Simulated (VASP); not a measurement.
# LaS (Fm-3m) in VASP: notebook, part 2 of 2

VASP 6.6.1.

### Step 4. Single point, LDA

INCAR reads:

```
SYSTEM = LaS
ALGO     = Normal         ! electronic algorithm
EDIFF    = 1E-6           ! SCF threshold, eV
ENCUT    = 520            ! plane-wave cutoff, eV
ISIF     = 2              ! what is computed and relaxed
ISMEAR   = 0              ! smearing method
LASPH    = .True.         ! aspherical terms in the spheres
LCHARG   = .True.         ! write CHGCAR
LELF     = .True.         ! ELF
LREAL    = .False.        ! projectors in reciprocal space
LVHAR    = .True.       
LWAVE    = .False.        ! write WAVECAR
NELM     = 80             ! most SCF steps
PREC     = Accurate       ! precision mode
SIGMA    = 0.05           ! smearing width, eV
```

KPOINTS reads:

```
k-points
0
Gamma
  8 8 8
  0 0 0
```

POSCAR reads:

```
LaS
4.1394
    0.000000000000      0.707107310238      0.707107310238
    0.707107310238      0.000000000000      0.707107310238
    0.707107310238      0.707107310238      0.000000000000
La S
1 1
Direct
    0.0000000000      0.0000000000      0.0000000000
    0.5000000000      0.5000000000      0.5000000000
```

Potentials or basis: VASP PAW LDA potentials, release 64 (La, S).

Run with:

```bash
$ cat potpaw_LDA.64/La/POTCAR potpaw_LDA.64/S/POTCAR > POTCAR
$ mpirun -np 1 vasp_std > vasp.out
```

OUTCAR:

```text
SYSTEM = LaS
   EDIFF = 1E-6
   ENCUT = 520
   ISIF = 2
   ISMEAR = 0
   LASPH = .True.
   LREAL = .False.
   NELM = 80
   PREC = Accurate

 ion  position               nearest neighbor table
   1  0.000  0.000  0.000-   2 2.93   2 2.93   2 2.93   2 2.93   2 2.93   2 2.93
   2  0.500  0.500  0.500-   1 2.93   1 2.93   1 2.93   1 2.93   1 2.93   1 2.93

  LATTYP: Found a face centered cubic cell.
 ALAT       =     5.8540000000

  Lattice vectors:

 A1 = (   0.0000000000,   2.9270000000,   2.9270000000)
 A2 = (   2.9270000000,   0.0000000000,   2.9270000000)
 A3 = (   2.9270000000,   2.9270000000,   0.0000000000)

Analysis of symmetry for initial positions (statically):
=====================================================================
 Subroutine PRICEL returns:
 Original cell was already a primitive cell.

 Routine SETGRP: Setting up the symmetry group for a
 face centered cubic supercell.

 Subroutine GETGRP returns: Found 48 space group operations
 (whereof 48 operations were pure point group operations)
 out of a pool of 48 trial point group operations.

The static configuration has the point symmetry O_h .

Analysis of symmetry for dynamics (positions and initial velocities):
=====================================================================
 Subroutine PRICEL returns:
 Original cell was already a primitive cell.

 Routine SETGRP: Setting up the symmetry group for a
 face centered cubic supercell.

 Subroutine GETGRP returns: Found 48 space group operations
 (whereof 48 operations were pure point group operations)
 out of a pool of 48 trial point group operations.

The dynamic configuration has the point symmetry O_h .

 Subroutine INISYM returns: Found 48 space group operations
 (whereof 48 operations are pure point group operations),
 and found     1 'primitive' translations

----------------------------------------------------------------------------------------

                                     Primitive cell

  volume of cell :      50.1531

  direct lattice vectors                    reciprocal lattice vectors
     0.000000000  2.927000000  2.927000000    -0.170823369  0.170823369  0.170823369
     2.927000000  0.000000000  2.927000000     0.170823369 -0.170823369  0.170823369
     2.927000000  2.927000000  0.000000000     0.170823369  0.170823369 -0.170823369

  length of vectors
     4.139403097  4.139403097  4.139403097     0.295874754  0.295874754  0.295874754

  position of ions in fractional coordinates (direct lattice)
     0.000000000  0.000000000  0.000000000
     0.500000000  0.500000000  0.500000000

  ion indices of the primitive-cell ions
   primitive index   ion index
                 1           1
                 2           2

----------------------------------------------------------------------------------------

 KPOINTS: k-points

Automatic generation of k-mesh.
 Grid dimensions read from file:
 generate k-points for:    8    8    8

 Generating k-lattice:

  Cartesian coordinates                     Fractional coordinates (reciprocal lattice)
    -0.021352921  0.021352921  0.021352921     0.125000000  0.000000000  0.000000000
     0.021352921 -0.021352921  0.021352921     0.000000000  0.125000000  0.000000000
     0.021352921  0.021352921 -0.021352921     0.000000000  0.000000000  0.125000000

  Length of vectors
     0.036984344  0.036984344  0.036984344

  Shift w.r.t. Gamma in fractional coordinates (k-lattice)
     0.000000000  0.000000000  0.000000000

 Subroutine IBZKPT returns following result:
 ===========================================

 Found     29 irreducible k-points:

 Following reciprocal coordinates:
            Coordinates               Weight
  0.000000  0.000000  0.000000      1.000000
  0.125000  0.000000  0.000000      8.000000
  0.250000  0.000000  0.000000      8.000000
  0.375000  0.000000  0.000000      8.000000
  0.500000  0.000000  0.000000      4.000000
  0.125000  0.125000  0.000000      6.000000
[... 21 lines left out ...]
 -0.375000  0.500000  0.125000     12.000000
 -0.250000  0.500000  0.250000      6.000000
   k-points           NKPTS =     29   k-points in BZ     NKDIM =     29   number of bands    NBANDS=     12
   number of dos      NEDOS =    301   number of ions     NIONS =      2
   total plane-waves  NPLWV =  32768
   dimension x,y,z NGX =    32 NGY =   32 NGZ =   32
   dimension x,y,z NGXF=    64 NGYF=   64 NGZF=   64
   ions per type =               1   1
   NGX,Y,Z   is equivalent  to a cutoff of  12.85, 12.85, 12.85 a.u.
   NGXF,Y,Z  is equivalent  to a cutoff of  25.70, 25.70, 25.70 a.u.
 SYSTEM =  LaS
   PREC   = accura    normal or accurate (medium, high low for compatibility)
   ISTART =      0    job   : 0-new  1-cont  2-samecut
   ICHARG =      2    charge: 1-file 2-atom 10-const
   ISPIN  =      1    spin polarized calculation?
   LNONCOLLINEAR =      F non collinear calculations
   LSORBIT =      F    spin-orbit coupling
   LASPH  =      T    aspherical Exc in radial PAW
   ENCUT  =  520.0 eV  38.22 Ry    6.18 a.u.   7.70  7.70  7.70*2*pi/ulx,y,z
   NELM   =     80;   NELMIN=  2; NELMDL= -5     # of ELM steps
   EDIFF  = 0.1E-05   stopping-criterion for ELM
   LREAL  =      F    real-space projection
[... 7 lines left out ...]
   TEBEG  =    0.0;   TEEND  =   0.0 temperature during run
   PSTRESS=    0.0 pullay stress
   NELECT =      17.0000    total number of electrons
   NUPDOWN=      -1.0000    fix difference up-down
   EMIN   =  10.00;   EMAX   =-10.00  energy-range for DOS
   EFERMI =   0.00;   METHOD = LEGACY
   ISMEAR =     0;   SIGMA  =   0.05  broadening in eV -4-tet -1-fermi 0-gaus
   EFERMI_NEDOS =   21; number of points for ismear=-14 and -15
   IALGO  =     38    algorithm
   IMIX   =      4    mixing-type and parameters
     AMIX     =   0.40;   BMIX     =  1.00
     AMIX_MAG =   1.60;   BMIX_MAG =  1.00
  volume/ion in A,a.u.               =      25.08       169.23
  Fermi-wavevector in a.u.,A,eV,Ry     =   1.141454  2.157035 17.727265  1.302917
  Thomas-Fermi vector in A             =   2.278154
   LORBIT       =      0    0 simple, 1 ext, 2 COOP (PROOUT), +10 PAW based schemes
   GGA     = CA    functional components
   LHFCALC =     F    Hartree Fock is set to
   AEXX    =    0.0000 exact exchange contribution
   IVDW    =     0    specifies the selected vdW correction
   LEPSILON=     F    determine dielectric tensor
   LRPA    =     F    only Hartree local field effects (RPA)
 non-spin polarized calculation
 Gauss-broadening in eV      SIGMA  =   0.05
  energy-cutoff  :      520.00
  volume of cell :       50.15
 maximum number of plane-waves:      1365
   NGX = 15   NGY = 15   NGZ = 15

 number of electron      16.9999999 magnetization

 Free energy of the ion-electron system (eV)
  ---------------------------------------------------
  ext. energy  EPLUGINS =         0.00000000
  ---------------------------------------------------
  free energy    TOTEN  =       -14.78293800 eV

  energy without entropy =      -14.78005911  energy(sigma->0) =      -14.78149855

 E-fermi :   8.6821     XC(G=0): -10.3327

 val. band max:        8.4896276710   @ k =  -0.3750   0.3750   0.1250
 cond. band min:       8.6832108644   @ k =   0.3750   0.1250   0.0000
 fundamental gap:      0.1935831934
 Fermi energy:         8.6821436486

 k-point     1 :       0.0000    0.0000    0.0000
  band No.  band energies     occupation
      1     -24.2160      2.00000
      2      -7.7652      2.00000
      3      -7.7652      2.00000
      4      -7.7652      2.00000
      5      -5.0989      2.00000
      6       5.4805      2.00000
      7       5.4805      2.00000
      8       5.4805      2.00000
      9       8.8641      0.00000
     10       8.8641      0.00000
     11       8.8641      0.00000
     12       9.9127      0.00000
[... 406 lines left out ...]
 k-point    29 :      -0.2500    0.5000    0.2500
  band No.  band energies     occupation
      1     -24.1127      2.00000
      2      -8.2771      2.00000
      3      -8.2695      2.00000
      4      -8.2695      2.00000
      5      -4.4106      2.00000
      6       4.0090      2.00000
      7       4.9912      2.00000
      8       4.9912      2.00000
      9       9.1173      0.00000
     10       9.1173      0.00000
     11      10.3324      0.00000
     12      10.3411      0.00000

------------------------ aborting loop because EDIFF is reached ----------------------------------------

  FORCE on cell =-STRESS in cart. coord.  units (eV):
  Direction    XX          YY          ZZ          XY          YZ          ZX
  --------------------------------------------------------------------------------------
  -------------------------------------------------------------------------------------
  Total       -1.2002580     -1.2002580     -1.2002580     -0.0000000     -0.0000000      0.0000000
  in kB      -38.3430815    -38.3430815    -38.3430815     -0.0000000     -0.0000000      0.0000000
  external PRESSURE =     -38.3430815 kB  Pullay stress =       0.0000000 kB

 VOLUME and BASIS-vectors are now :
 -----------------------------------------------------------------------------
  energy-cutoff  :      520.00
  volume of cell :       50.15
      direct lattice vectors                 reciprocal lattice vectors
     0.000000000  2.927000000  2.927000000    -0.170823369  0.170823369  0.170823369
     2.927000000  0.000000000  2.927000000     0.170823369 -0.170823369  0.170823369
     2.927000000  2.927000000  0.000000000     0.170823369  0.170823369 -0.170823369

 POSITION                                       TOTAL-FORCE (eV/Angst)
 -----------------------------------------------------------------------------------
      0.00000      0.00000      0.00000         0.000000     -0.000000      0.000000
      2.92700      2.92700      2.92700        -0.000000      0.000000     -0.000000
 -----------------------------------------------------------------------------------
    total drift:                                0.000000     -0.000000     -0.000000

  FREE ENERGIE OF THE ION-ELECTRON SYSTEM (eV)
  ---------------------------------------------------
  free  energy   TOTEN  =       -14.7829379951 eV

  energy  without entropy=      -14.7800591091  energy(sigma->0) =      -14.78149855
```

It took 26 s on 1 thread of AMD EPYC 7R13 (Zen 3), shared host; peak memory 0.14 GiB.

What came out:

| Item | Value |
| --- | --- |
| Free energy | -14.7829 eV |
| Pressure | -3.8 GPa |
| Band gap on the k mesh | none (metal or under the smearing width) |

Levels at points of the mesh, in eV from the Fermi level:
| k point | band 4 | band 5 | band 6 | band 7 | band 8 | band 9 | band 10 | band 11 | band 12 |
| --- | --- | --- | --- | --- | --- | --- | --- | --- | --- |
| (0.00, 0.00, 0.00) | -16.45 | -13.78 | -3.20 | -3.20 | -3.20 | 0.18 | 0.18 | 0.18 | 1.23 |
| (0.50, 0.00, 0.00) | -16.51 | -12.23 | -5.72 | -4.69 | -4.69 | 1.05 | 1.41 | 1.41 | 1.75 |
| (0.50, 0.50, 0.00) | -16.73 | -13.66 | -3.60 | -3.24 | -3.24 | -1.88 | 1.59 | 1.59 | 1.71 |

### Step 5. Overview

```tsv
task	level	potentials or basis	spin	cell	cutoff (eV)	smearing	optimiser	other keys	gap on the mesh (eV)	pressure (GPa)
single point	LDA	VASP PAW LDA potentials, release 64 (La_GW, S_GW)	off	as given	550	gaussian 0.02 eV	-	-	none	-3.8
relaxation of cell and atoms	SCAN+D3	VASP PAW PBE potentials, release 64 (La, S)	collinear, random start	relaxed	600	fermi-dirac 0.05 eV	FIRE	PREC = High	none	0.0
single point	LDA	VASP PAW LDA potentials, release 64 (La, S)	off	as given	520	gaussian 0.05 eV	-	-	none	-3.8
```

Alike in all rows: k mesh 8 × 8 × 8.

Caveats: the PAW data sets were made with another functional, which shifts forces and pressure a little (some runs); pairwise dispersion overbinds metals, which lowers pressure and volume (some runs).

Total energies depend on the potentials used, so only differences within one code and one set of settings carry meaning.
